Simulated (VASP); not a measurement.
# TaAl (P4/mmm) in VASP: vibrations by perturbation theory with PBE

Aim: the vibrations by perturbation theory of TaAl with PBE.

Program: VASP 6.6.1. These are calculated values, not measurements. Logs are shortened: lines on timing, memory, paths and dates and some standing lists are left out, and cuts for length are marked.

## 1. The cell of the first run

Symmetry: P4/mmm, No. 123, tetragonal system. Conventional cell: a = 2.833 Å, b = 2.833 Å, c = 4.189 Å, α = 90.00°, β = 90.00°, γ = 90.00°. Within 3.7 Å of Ta (site symmetry 4/mmm) lie 4 Ta at 2.83 Å and 8 Al at 2.90 Å. Within 3.7 Å of Al (site symmetry 4/mmm) lie 4 Al at 2.83 Å and 8 Ta at 2.90 Å.

## 2. Vibrations by perturbation theory, PBE

INCAR reads:

```
PREC     = Accurate       # precision mode
ENCUT    = 520            # plane-wave cutoff, eV
EDIFF    = 1E-8           # SCF threshold, eV
ISMEAR   = 0              # smearing method
SIGMA    = 0.1            # smearing width, eV
LREAL    = False          # projectors in reciprocal space
LASPH    = True           # aspherical terms in the spheres
NELM     = 100            # most SCF steps
ALGO     = Normal         # electronic algorithm
ISIF     = 2              # what is computed and relaxed
LWAVE    = False          # write WAVECAR
LCHARG   = False          # write CHGCAR
GGA      = PE             # functional
NBANDS   = 14             # bands
IBRION   = 8              # ionic algorithm
NSW      = 1              # ionic steps
```

KPOINTS reads:

```
regular mesh
0
Gamma
  16 16 10
```

POSCAR reads:

```
TaAl
1.0
    2.8329580729      0.0000000000      0.0000000000
    0.0000000000      2.8329580729      0.0000000000
    0.0000000000      0.0000000000      4.1889942306
Ta Al
1 1
Direct
    0.5000000000      0.5000000000      0.5000000000
    0.0000000000      0.0000000000      0.0000000000
```

Potentials or basis: VASP PAW PBE potentials, release 64 (Ta_pv, Al).

Launch:

```console
$ cat potpaw_PBE.64/Ta_pv/POTCAR potpaw_PBE.64/Al/POTCAR > POTCAR
$ mpirun -np 1 vasp_std > vasp.out
```

OUTCAR:

```text
PREC = Accurate
   ENCUT = 520
   EDIFF = 1E-8
   ISMEAR = 0
   LREAL = False
   LASPH = True
   NELM = 100
   ISIF = 2
   GGA = PE
   IBRION = 8
   NSW = 1

 ion  position               nearest neighbor table
   1  0.500  0.500  0.500-   2 2.90   2 2.90   2 2.90   2 2.90   2 2.90   2 2.90   2 2.90   2 2.90

   2  0.000  0.000  0.000-   1 2.90   1 2.90   1 2.90   1 2.90   1 2.90   1 2.90   1 2.90   1 2.90

  LATTYP: Found a simple tetragonal cell.
 ALAT       =     2.8329580729
 C/A-ratio  =     1.4786643935

  Lattice vectors:

 A1 = (   2.8329580729,   0.0000000000,   0.0000000000)
 A2 = (   0.0000000000,   2.8329580729,   0.0000000000)
 A3 = (   0.0000000000,   0.0000000000,   4.1889942306)

Analysis of symmetry for initial positions (statically):
=====================================================================
 Subroutine PRICEL returns:
 Original cell was already a primitive cell.

 Routine SETGRP: Setting up the symmetry group for a
 simple tetragonal supercell.

 Subroutine GETGRP returns: Found 16 space group operations
 (whereof 16 operations were pure point group operations)
 out of a pool of 16 trial point group operations.

The static configuration has the point symmetry D_4h.

Analysis of symmetry for dynamics (positions and initial velocities):
=====================================================================
 Subroutine PRICEL returns:
 Original cell was already a primitive cell.

 Routine SETGRP: Setting up the symmetry group for a
 simple tetragonal supercell.

 Subroutine GETGRP returns: Found 16 space group operations
 (whereof 16 operations were pure point group operations)
 out of a pool of 16 trial point group operations.

The dynamic configuration has the point symmetry D_4h.

 Subroutine INISYM returns: Found 16 space group operations
 (whereof 16 operations are pure point group operations),
 and found     1 'primitive' translations

----------------------------------------------------------------------------------------

                                     Primitive cell

  volume of cell :      33.6194

  direct lattice vectors                    reciprocal lattice vectors
     2.832958073  0.000000000  0.000000000     0.352987928  0.000000000  0.000000000
     0.000000000  2.832958073  0.000000000     0.000000000  0.352987928  0.000000000
     0.000000000  0.000000000  4.188994231     0.000000000  0.000000000  0.238720787

  length of vectors
     2.832958073  2.832958073  4.188994231     0.352987928  0.352987928  0.238720787

  position of ions in fractional coordinates (direct lattice)
     0.500000000  0.500000000  0.500000000
     0.000000000  0.000000000  0.000000000

  ion indices of the primitive-cell ions
   primitive index   ion index
                 1           1
                 2           2

----------------------------------------------------------------------------------------

 KPOINTS: regular mesh

Automatic generation of k-mesh.
 Grid dimensions read from file:
 generate k-points for:   16   16   10

 Generating k-lattice:

  Cartesian coordinates                     Fractional coordinates (reciprocal lattice)
     0.022061745  0.000000000  0.000000000     0.062500000  0.000000000  0.000000000
     0.000000000  0.022061745  0.000000000     0.000000000  0.062500000  0.000000000
     0.000000000  0.000000000  0.023872079     0.000000000  0.000000000  0.100000000

  Length of vectors
     0.022061745  0.022061745  0.023872079
[... 87 lines left out ...]
  energy-cutoff  :      520.00
  volume of cell :       33.62
 maximum number of plane-waves:       924
 NGX is ok and might be reduce to    24
   NGX = 11   NGY = 11   NGZ = 15

--------------------------------------- Ionic step        1  -------------------------------------------

 number of electron      13.9999999 magnetization

 Free energy of the ion-electron system (eV)
  ---------------------------------------------------
  ext. energy  EPLUGINS =         0.00000000
  ---------------------------------------------------
  free energy    TOTEN  =       -16.01446806 eV

  energy without entropy =      -16.01025876  energy(sigma->0) =      -16.01236341

 E-fermi :   7.1415     XC(G=0): -11.5847

 val. band max:        7.1284202087   @ k =   0.4375   0.3750   0.1000
 cond. band min:       7.1436114521   @ k =   0.1875   0.1875   0.4000
 fundamental gap:      0.0151912434
 Fermi energy:         7.1415111004

 k-point     1 :       0.0000    0.0000    0.0000
  band No.  band energies     occupation
      1     -27.3795      2.00000
      2     -26.7569      2.00000
      3     -26.7569      2.00000
      4      -2.9147      2.00000
      5       3.4018      2.00000
      6       4.6069      2.00000
      7       6.2346      2.00000
      8       9.8977      0.00000
      9       9.8977      0.00000
     10      12.2914      0.00000
     11      14.1543      0.00000
     12      15.0510      0.00000
     13      15.0510      0.00000
     14      16.1969      0.00000
[... 377 lines left out ...]
      1     -27.6198      2.00000
      2     -27.2604      2.00000
      3     -26.8070      2.00000
      4       1.8103      2.00000
      5       2.4182      2.00000
      6       4.0627      2.00000
      7       6.0384      2.00000
      8       7.7499      0.00000
      9       9.0172      0.00000
     10      13.0971      0.00000
     11      13.7333      0.00000
     12      13.7335      0.00000
     13      16.5425      0.00000
     14      17.0848      0.00000

 [... further k-points ...]

------------------------ aborting loop because EDIFF is reached ----------------------------------------

  FORCE on cell =-STRESS in cart. coord.  units (eV):
  Direction    XX          YY          ZZ          XY          YZ          ZX
  --------------------------------------------------------------------------------------
  -------------------------------------------------------------------------------------
  Total        0.0083013      0.0083013      0.0122216      0.0000000      0.0000000      0.0000000
  in kB        0.3956099      0.3956099      0.5824360      0.0000000      0.0000000      0.0000000
  external PRESSURE =       0.4578853 kB  Pullay stress =       0.0000000 kB

 VOLUME and BASIS-vectors are now :
 -----------------------------------------------------------------------------
  energy-cutoff  :      520.00
  volume of cell :       33.62
      direct lattice vectors                 reciprocal lattice vectors
     2.832958073  0.000000000  0.000000000     0.352987928  0.000000000  0.000000000
     0.000000000  2.832958073  0.000000000     0.000000000  0.352987928  0.000000000
     0.000000000  0.000000000  4.188994231     0.000000000  0.000000000  0.238720787

 POSITION                                       TOTAL-FORCE (eV/Angst)
 -----------------------------------------------------------------------------------
      1.41648      1.41648      2.09450         0.000000      0.000000      0.000000
      0.00000      0.00000      0.00000         0.000000      0.000000      0.000000
 -----------------------------------------------------------------------------------
    total drift:                                0.000000      0.000000     -0.000000

  FREE ENERGIE OF THE ION-ELECTRON SYSTEM (eV)
  ---------------------------------------------------
  free  energy   TOTEN  =       -16.0144680550 eV

  energy  without entropy=      -16.0102587591  energy(sigma->0) =      -16.01236341

[... ionic steps 2 to 3 ...]

--------------------------------------- Ionic step        4  -------------------------------------------

------------------------ aborting loop because EDIFF is reached ----------------------------------------
[... 11 lines left out ...]
[... ionic steps 8 to 8 ...]

--------------------------------------- Ionic step        9  -------------------------------------------

 Free energy of the ion-electron system (eV)
  ---------------------------------------------------
  ---------------------------------------------------
  free energy    TOTEN  =        -0.01117833 eV

  energy without entropy =       -0.01117832

------------------------ aborting loop because EDIFF is reached ----------------------------------------

 INTERNAL STRAIN TENSOR  FOR ION    2  DIRECTION 3   (eV/Angst):
 -----------------------------------------------------------------------------
     0.00814  0.00000  0.00000
     0.00000  0.00814 -0.00000
     0.00000 -0.00000  0.00184

 INTERNAL STRAIN TENSOR FOR ION    2 for displacements in x,y,z  (eV/Angst):
          X           Y           Z          XY          YZ          ZX
  --------------------------------------------------------------------------------
  x     0.00000     0.00000     0.00000     0.00000     0.00000     0.00000
  y     0.00000     0.00000     0.00000     0.00000     0.00000     0.00000
  z     0.00000     0.00000     0.00000     0.00000     0.00000     0.00000

 SECOND DERIVATIVES (NOT SYMMETRIZED)
 ------------------------------------
               1X          1Y          1Z          2X          2Y          2Z
  1X    -3.844605    0.000000    0.000000    3.844605    0.000000    0.000000
  1Y     0.000000   -3.844605    0.000000    0.000000    3.844605    0.000000
  1Z     0.000000   -0.000000   -7.499422    0.000000    0.000000    7.499422
  2X     3.848425    0.000000    0.000000   -3.848425    0.000000    0.000000
  2Y     0.000000    3.848425    0.000000    0.000000   -3.848425    0.000000
  2Z     0.000000   -0.000000    7.504493    0.000000    0.000000   -7.504493

 Eigenvectors and eigenvalues of the dynamical matrix
 ----------------------------------------------------

   1 f  =    8.837796 THz    55.529511 2PiTHz  294.797146 cm-1    36.550171 meV
             X         Y         Z           dx          dy          dz
      1.416479  1.416479  2.094497     0.000000    0.000000   -0.360117
      0.000000  0.000000  0.000000     0.000000    0.000000    0.932907
[... 21 lines left out ...]
   6 f/i=    0.001056 THz     0.006633 2PiTHz    0.035211 cm-1     0.004366 meV
             X         Y         Z           dx          dy          dz
      1.416479  1.416479  2.094497     0.844611   -0.396211   -0.000000
      0.000000  0.000000  0.000000     0.325982   -0.152920    0.000000

--------------------------------------------------------------------------------------------------------

 ELASTIC MODULI CONTR FROM IONIC RELAXATION (kBar)
 Direction    XX          YY          ZZ          XY          YZ          ZX
 --------------------------------------------------------------------------------
 XX           0.0000      0.0000      0.0000      0.0000      0.0000      0.0000
 YY           0.0000      0.0000      0.0000      0.0000      0.0000      0.0000
 ZZ           0.0000      0.0000      0.0000      0.0000      0.0000      0.0000
 XY           0.0000      0.0000      0.0000      0.0000      0.0000      0.0000
 YZ           0.0000      0.0000      0.0000      0.0000      0.0000      0.0000
 ZX           0.0000      0.0000      0.0000      0.0000      0.0000      0.0000
 --------------------------------------------------------------------------------
```

Wall time 19 min (1 thread of Oxide Virtual Turin-like, shared host); peak memory 0.54 GiB.

What came out:

```
Highest phonon frequency at Γ : 295 cm⁻¹
```

Phonon frequencies in cm⁻¹ (negative: imaginary):
```csv
q point,frequencies
"(0.000, 0.000, 0.000)",0 0 0 211 211 295
```

Caveat: spin-orbit coupling is left out, which moves the levels of the heavy elements.
